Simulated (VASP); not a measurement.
Input of a VASP 6.6.1 run:

INCAR

```
SYSTEM = ScPd3
PREC     = Accurate       ! precision mode
ENCUT    = 500            ! plane-wave cutoff, eV
EDIFF    = 1E-6           ! SCF threshold, eV
ISMEAR   = 0              ! smearing method
SIGMA    = 0.05           ! smearing width, eV
LREAL    = .FALSE.        ! projectors in reciprocal space
LASPH    = .TRUE.         ! aspherical terms in the spheres
NELM     = 120            ! most SCF steps
ALGO     = Normal         ! electronic algorithm
ISIF     = 2              ! what is computed and relaxed
LWAVE    = .FALSE.        ! write WAVECAR
LCHARG   = .FALSE.        ! write CHGCAR
GGA      = PS             ! functional
NBANDS   = 28             ! bands
GGA_COMPAT= .FALSE.
```

The input KPOINTS:

```
Automatic mesh
0
Gamma
  4 4 4
  0.5 0.5 0.5
```

Contents of POSCAR:

```
ScPd3
1.0
    3.9820000000      0.0000000000      0.0000000000
    0.0000000000      3.9820000000      0.0000000000
    0.0000000000      0.0000000000      3.9820000000
Sc Pd
1 3
Direct
    0.0000000000      0.0000000000      0.0000000000
    0.0000000000      0.5000000000      0.5000000000
    0.5000000000      0.0000000000      0.5000000000
    0.5000000000      0.5000000000      0.0000000000
```

Potentials or basis: VASP PAW PBE potentials, release 64 (Sc_sv, Pd).

Launch:

```bash
$ cat potpaw_PBE.64/Sc_sv/POTCAR potpaw_PBE.64/Pd/POTCAR > POTCAR
$ mpirun -np 1 vasp_std > vasp.out
```

(1) Predict the pressure.

Results:

(1) -5.0 GPa.

Caveat: the k points lie up to 0.39 Å⁻¹ apart; the PAW data sets were made with another functional, which shifts forces and pressure a little.

Timing: the PBEsol single point behind this (4 atoms in its input) needed 21 s of wall time on one MPI rank of Intel Xeon 8259CL. The host was shared with other jobs, which can slow a run.
